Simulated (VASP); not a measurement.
# AgAu (P-6m2) in VASP: single point with r2SCAN

Aim: the single point of AgAu with r2SCAN.

Everything below comes from runs of VASP 6.6.1. Logs are shortened: lines on timing, memory, paths and dates and some standing lists are left out, and cuts for length are marked.

## (1) The cell of the first run

The structure is hexagonal, space group P-6m2 (No. 187). Conventional cell: a = 2.935 Å, b = 2.935 Å, c = 4.697 Å, α = 90.00°, β = 90.00°, γ = 120.00°. Within 3.8 Å of Ag (site symmetry -6m2) lie 6 Au at 2.90 Å and 6 Ag at 2.94 Å. Au (site symmetry -6m2) has 6 Ag at 2.90 Å and 6 Au at 2.94 Å within 3.8 Å.

## (2) Single point, r2SCAN

POSCAR reads:

```
AgAu
1.0
    2.9351668924     -0.0000002887      0.0000000000
   -1.4675831962      2.5419292375      0.0000000000
    0.0000000000      0.0000000000      9.3938100000
Ag Au
2 2
Direct
    0.0000000000      0.0000000000      0.2500000000
    0.0000000000      0.0000000000      0.7500000000
    0.6666666667      0.3333333333      0.0000000000
    0.6666666667      0.3333333333      0.5000000000
```

INCAR.step1 reads:

```
SYSTEM = AgAu
PREC     = Accurate       ! precision mode
ENCUT    = 550            ! plane-wave cutoff, eV
ISMEAR   = -1             ! smearing method
SIGMA    = 0.1            ! smearing width, eV
LREAL    = .FALSE.        ! projectors in reciprocal space
LASPH    = .TRUE.         ! aspherical terms in the spheres
NELM     = 120            ! most SCF steps
NBANDS   = 30             ! bands
GGA      = PE             ! functional
ALGO     = Normal         ! electronic algorithm
EDIFF    = 1E-5           ! SCF threshold, eV
LWAVE    = .TRUE.         ! write WAVECAR
LCHARG   = .FALSE.        ! write CHGCAR
GGA_COMPAT= .FALSE.
```

INCAR.step2 reads:

```
SYSTEM = AgAu
PREC     = Accurate       ! precision mode
ENCUT    = 550            ! plane-wave cutoff, eV
EDIFF    = 1E-6           ! SCF threshold, eV
ISMEAR   = -1             ! smearing method
SIGMA    = 0.1            ! smearing width, eV
LREAL    = .FALSE.        ! projectors in reciprocal space
LASPH    = .TRUE.         ! aspherical terms in the spheres
NELM     = 120            ! most SCF steps
ALGO     = Normal         ! electronic algorithm
ISIF     = 2              ! what is computed and relaxed
LWAVE    = .FALSE.        ! write WAVECAR
LCHARG   = .FALSE.        ! write CHGCAR
METAGGA  = R2SCAN         ! meta-GGA
LMIXTAU  = .TRUE.       
NBANDS   = 30             ! bands
ISTART   = 1            
GGA_COMPAT= .FALSE.
```

KPOINTS reads:

```
Automatic mesh
0
G
  8 8 2
  0 0 0
```

Potentials or basis: VASP PAW PBE potentials, release 64 (Ag, Au).

Command:

```bash
cat potpaw_PBE.64/Ag/POTCAR potpaw_PBE.64/Au/POTCAR > POTCAR
cp INCAR.step1 INCAR
mpirun -np 1 vasp_std > vasp.out
cp INCAR.step2 INCAR
mpirun -np 1 vasp_std > vasp.out
```

OUTCAR:

```text
SYSTEM = AgAu
   PREC = Accurate
   ENCUT = 550
   EDIFF = 1E-6
   ISMEAR = -1
   LREAL = .FALSE.
   LASPH = .TRUE.
   NELM = 120
   ISIF = 2
   METAGGA = R2SCAN
   ISTART = 1

 ion  position               nearest neighbor table
   1  0.000  0.000  0.250-   3 2.90   4 2.90   3 2.90   4 2.90   3 2.90   4 2.90
   2  0.000  0.000  0.750-   3 2.90   4 2.90   3 2.90   4 2.90   3 2.90   4 2.90
   3  0.667  0.333  0.000-   1 2.90   2 2.90   1 2.90   2 2.90   1 2.90   2 2.90
   4  0.667  0.333  0.500-   1 2.90   2 2.90   1 2.90   2 2.90   1 2.90   2 2.90

  LATTYP: Found a hexagonal cell.
 ALAT       =     2.9351668924
 C/A-ratio  =     3.2004347093

  Lattice vectors:

 A1 = (   2.9351668924,  -0.0000002887,   0.0000000000)
 A2 = (  -1.4675831962,   2.5419292375,   0.0000000000)
 A3 = (   0.0000000000,   0.0000000000,   9.3938100000)

Analysis of symmetry for initial positions (statically):
=====================================================================
 Subroutine PRICEL returns following result:

  LATTYP: Found a hexagonal cell.
 ALAT       =     2.9351668924
 C/A-ratio  =     1.6002173546

  Lattice vectors:

 A1 = (   2.9351668924,  -0.0000002887,   0.0000000000)
 A2 = (  -1.4675831962,   2.5419292375,   0.0000000000)
 A3 = (   0.0000000000,   0.0000000000,   4.6969050000)

   2 primitive cells build up your supercell.

 Routine SETGRP: Setting up the symmetry group for a
 hexagonal supercell.

 Subroutine GETGRP returns: Found 12 space group operations
 (whereof 12 operations were pure point group operations)
 out of a pool of 24 trial point group operations.

The static configuration has the point symmetry D_3h.

Analysis of symmetry for dynamics (positions and initial velocities):
=====================================================================
 Subroutine PRICEL returns following result:

  LATTYP: Found a hexagonal cell.
 ALAT       =     2.9351668924
 C/A-ratio  =     1.6002173546

  Lattice vectors:

 A1 = (   2.9351668924,  -0.0000002887,   0.0000000000)
 A2 = (  -1.4675831962,   2.5419292375,   0.0000000000)
 A3 = (   0.0000000000,   0.0000000000,   4.6969050000)

   2 primitive cells build up your supercell.

 Routine SETGRP: Setting up the symmetry group for a
 hexagonal supercell.

 Subroutine GETGRP returns: Found 12 space group operations
 (whereof 12 operations were pure point group operations)
 out of a pool of 24 trial point group operations.

The dynamic configuration has the point symmetry D_3h.

 Subroutine INISYM returns: Found 12 space group operations
 (whereof 12 operations are pure point group operations),
 and found     2 'primitive' translations

----------------------------------------------------------------------------------------

                                     Primitive cell

  volume of cell :      35.0435

  direct lattice vectors                    reciprocal lattice vectors
     2.935166892 -0.000000289  0.000000000     0.340696149  0.196700969  0.000000000
    -1.467583196  2.541929238  0.000000000     0.000000039  0.393402004  0.000000000
     0.000000000  0.000000000  4.696905000     0.000000000  0.000000000  0.212906158

  length of vectors
     2.935166892  2.935166892  4.696905000     0.393402004  0.393402004  0.212906158

  position of ions in fractional coordinates (direct lattice)
     0.000000000  0.000000000  0.500000000
     0.666666667  0.333333333  0.000000000

  ion indices of the primitive-cell ions
   primitive index   ion index
                 1           1
                 2           3

----------------------------------------------------------------------------------------

 KPOINTS: Automatic mesh

Automatic generation of k-mesh.
 Grid dimensions read from file:
 generate k-points for:    8    8    2

 Generating k-lattice:

  Cartesian coordinates                     Fractional coordinates (reciprocal lattice)
     0.042587019  0.024587621  0.000000000     0.125000000 -0.000000000  0.000000000
     0.000000005  0.049175251  0.000000000     0.000000000  0.125000000  0.000000000
     0.000000000  0.000000000  0.053226540     0.000000000  0.000000000  0.500000000

  Length of vectors
     0.049175251  0.049175251  0.053226540

  Shift w.r.t. Gamma in fractional coordinates (k-lattice)
     0.000000000  0.000000000  0.000000000

 Subroutine IBZKPT returns following result:
 ===========================================

 Found     20 irreducible k-points:

 Following reciprocal coordinates:
            Coordinates               Weight
  0.000000  0.000000  0.000000      1.000000
  0.125000  0.000000  0.000000      6.000000
  0.250000  0.000000  0.000000      6.000000
  0.375000  0.000000  0.000000      6.000000
  0.500000  0.000000  0.000000      3.000000
  0.125000  0.125000  0.000000      6.000000
[... 12 lines left out ...]
  0.250000  0.250000  0.500000      6.000000
  0.375000  0.250000  0.500000      6.000000
   k-points           NKPTS =     20   k-points in BZ     NKDIM =     20   number of bands    NBANDS=     30
   number of dos      NEDOS =    301   number of ions     NIONS =      4
   total plane-waves  NPLWV =  41472
   dimension x,y,z NGX =    24 NGY =   24 NGZ =   72
   dimension x,y,z NGXF=    48 NGYF=   48 NGZF=  144
   ions per type =               2   2
   NGX,Y,Z   is equivalent  to a cutoff of  13.59, 13.59, 12.74 a.u.
   NGXF,Y,Z  is equivalent  to a cutoff of  27.19, 27.19, 25.48 a.u.
 SYSTEM =  AgAu
   PREC   = accura    normal or accurate (medium, high low for compatibility)
   ISTART =      1    job   : 0-new  1-cont  2-samecut
   ICHARG =      0    charge: 1-file 2-atom 10-const
   ISPIN  =      1    spin polarized calculation?
   LNONCOLLINEAR =      F non collinear calculations
   LSORBIT =      F    spin-orbit coupling
   LASPH  =      T    aspherical Exc in radial PAW
   ENCUT  =  550.0 eV  40.42 Ry    6.36 a.u.   5.61  5.61 17.96*2*pi/ulx,y,z
   NELM   =    120;   NELMIN=  2; NELMDL=  0     # of ELM steps
   EDIFF  = 0.1E-05   stopping-criterion for ELM
   LREAL  =      F    real-space projection
   EDIFFG = 0.1E-04   stopping-criterion for IOM
   NSW    =      0    number of steps for IOM
   IBRION =     -1    ionic relax: 0-MD 1-quasi-New 2-CG
   NFREE  =      0    steps in history (QN), initial steepest desc. (CG)
   ISIF   =      2    stress and relaxation
   ISYM   =      2    0-nonsym 1-usesym 2-fastsym
   POTIM  = 0.5000    time-step for ionic-motion
   TEBEG  =    0.0;   TEEND  =   0.0 temperature during run
   PSTRESS=    0.0 pullay stress
   NELECT =      44.0000    total number of electrons
   NUPDOWN=      -1.0000    fix difference up-down
   EMIN   =  10.00;   EMAX   =-10.00  energy-range for DOS
   EFERMI =   0.00;   METHOD = LEGACY
   ISMEAR =    -1;   SIGMA  =   0.10  broadening in eV -4-tet -1-fermi 0-gaus
   EFERMI_NEDOS =   21; number of points for ismear=-14 and -15
   IALGO  =     38    algorithm
   IMIX   =      4    mixing-type and parameters
     AMIX     =   0.40;   BMIX     =  1.00
     AMIX_MAG =   1.60;   BMIX_MAG =  1.00
  volume/ion in A,a.u.               =      17.52       118.24
  Fermi-wavevector in a.u.,A,eV,Ry     =   1.401780  2.648979 26.735257  1.964986
  Thomas-Fermi vector in A             =   2.524607
   LORBIT       =      0    0 simple, 1 ext, 2 COOP (PROOUT), +10 PAW based schemes
   METAGGA = R2SCAN    functional components
   LHFCALC =     F    Hartree Fock is set to
   AEXX    =    0.0000 exact exchange contribution
   IVDW    =     0    specifies the selected vdW correction
   LEPSILON=     F    determine dielectric tensor
   LRPA    =     F    only Hartree local field effects (RPA)
 non-spin polarized calculation
  energy-cutoff  :      550.00
  volume of cell :       70.09
 maximum number of plane-waves:      2082
 NGX is ok and might be reduce to    24
   NGX = 11   NGY = 11   NGZ = 35

 number of electron      44.0000011 magnetization

 Free energy of the ion-electron system (eV)
  ---------------------------------------------------
  ext. energy  EPLUGINS =         0.00000000
  ---------------------------------------------------
  free energy    TOTEN  =      -144.05544404 eV

  energy without entropy =     -144.00102739  energy(sigma->0) =     -144.02823571

 E-fermi :   8.3646     XC(G=0): -13.0931

 val. band max:        8.2833849146   @ k =   0.1250   0.1250   0.5000
 cond. band min:       8.5395664830   @ k =   0.5000   0.0000   0.5000
 fundamental gap:      0.2561815684
 Fermi energy:         8.3646256421

 k-point     1 :       0.0000    0.0000    0.0000
  band No.  band energies     occupation
      1      -0.4814      2.00000
      2       0.5945      2.00000
      3       1.7037      2.00000
      4       2.0697      2.00000
      5       3.4741      2.00000
      6       3.4741      2.00000
[... 22 lines left out ...]
     29      24.0133      0.00000
     30      24.7418      0.00000

 k-point     2 :       0.1250    0.0000    0.0000
  band No.  band energies     occupation
      1      -0.0216      2.00000
      2       1.0361      2.00000
      3       1.9622      2.00000
      4       2.3985      2.00000
      5       3.1862      2.00000
      6       3.1925      2.00000
[... 22 lines left out ...]
     29      23.7387      0.00000
     30      23.7693      0.00000

 k-point     3 :       0.2500    0.0000    0.0000
  band No.  band energies     occupation
      1       1.1082      2.00000
      2       1.7776      2.00000
      3       2.2500      2.00000
      4       2.4685      2.00000
      5       2.9220      2.00000
      6       3.0097      2.00000
[... 22 lines left out ...]
     29      21.5512      0.00000
     30      21.8731      0.00000

 k-point     4 :       0.3750    0.0000    0.0000
  band No.  band energies     occupation
      1       1.7284      2.00000
      2       1.7622      2.00000
      3       2.0680      2.00000
      4       2.1021      2.00000
      5       2.4632      2.00000
      6       2.7278      2.00000
[... 484 lines left out ...]
     29      17.8709      0.00000
     30      17.8709      0.00000

 k-point    19 :       0.2500    0.2500    0.5000
  band No.  band energies     occupation
      1       2.3080      2.00000
      2       2.3080      2.00000
      3       2.4381      2.00000
      4       2.4381      2.00000
      5       2.8981      2.00000
      6       2.8981      2.00000
[... 22 lines left out ...]
     29      18.2281      0.00000
     30      18.2281      0.00000

 k-point    20 :       0.3750    0.2500    0.5000
  band No.  band energies     occupation
      1       2.2405      2.00000
      2       2.2405      2.00000
      3       2.6697      2.00000
      4       2.6697      2.00000
      5       2.8334      2.00000
      6       2.8334      2.00000
[... 22 lines left out ...]
     29      15.7695      0.00000
     30      15.7695      0.00000

------------------------ aborting loop because EDIFF is reached ----------------------------------------

  FORCE on cell =-STRESS in cart. coord.  units (eV):
  Direction    XX          YY          ZZ          XY          YZ          ZX
  --------------------------------------------------------------------------------------
  -------------------------------------------------------------------------------------
  Total       -0.0845896     -0.0845896      0.0864053      0.0000000     -0.0000000      0.0000000
  in kB       -1.9337031     -1.9337031      1.9752084      0.0000000     -0.0000000      0.0000000
  external PRESSURE =      -0.6307326 kB  Pullay stress =       0.0000000 kB

 VOLUME and BASIS-vectors are now :
 -----------------------------------------------------------------------------
  energy-cutoff  :      550.00
  volume of cell :       70.09
      direct lattice vectors                 reciprocal lattice vectors
     2.935166892 -0.000000289  0.000000000     0.340696149  0.196700969  0.000000000
    -1.467583196  2.541929238  0.000000000     0.000000039  0.393402004  0.000000000
     0.000000000  0.000000000  9.393810000     0.000000000  0.000000000  0.106453079

 POSITION                                       TOTAL-FORCE (eV/Angst)
 -----------------------------------------------------------------------------------
      0.00000      0.00000      2.34845        -0.000000      0.000000      0.000000
      0.00000      0.00000      7.04536        -0.000000      0.000000     -0.000000
      1.46758      0.84731      0.00000         0.000000      0.000000     -0.000000
      1.46758      0.84731      4.69691        -0.000000     -0.000000     -0.000000
 -----------------------------------------------------------------------------------
    total drift:                               -0.000000      0.000000      0.000000

  FREE ENERGIE OF THE ION-ELECTRON SYSTEM (eV)
  ---------------------------------------------------
  free  energy   TOTEN  =      -144.0554440424 eV

  energy  without entropy=     -144.0010273856  energy(sigma->0) =     -144.02823571
```

Wall time 2 min (1 thread of AMD EPYC 9R45 (Zen 5), shared host); peak memory 0.19 GiB.

Results:

| Property | Result |
| --- | --- |
| Free energy | -144.0554 eV |
| Pressure | -0.1 GPa |
| Band gap on the k mesh | zero (bands 22 and 23 overlap by 5.12 eV) |

Stress tensor (GPa, compression positive):
```
-0.19  0.00  0.00
 0.00 -0.19  0.00
 0.00  0.00  0.20
```

Caveat: the PAW data sets were made with another functional, which shifts forces and pressure a little; spin-orbit coupling is left out, which moves the levels of the heavy elements.
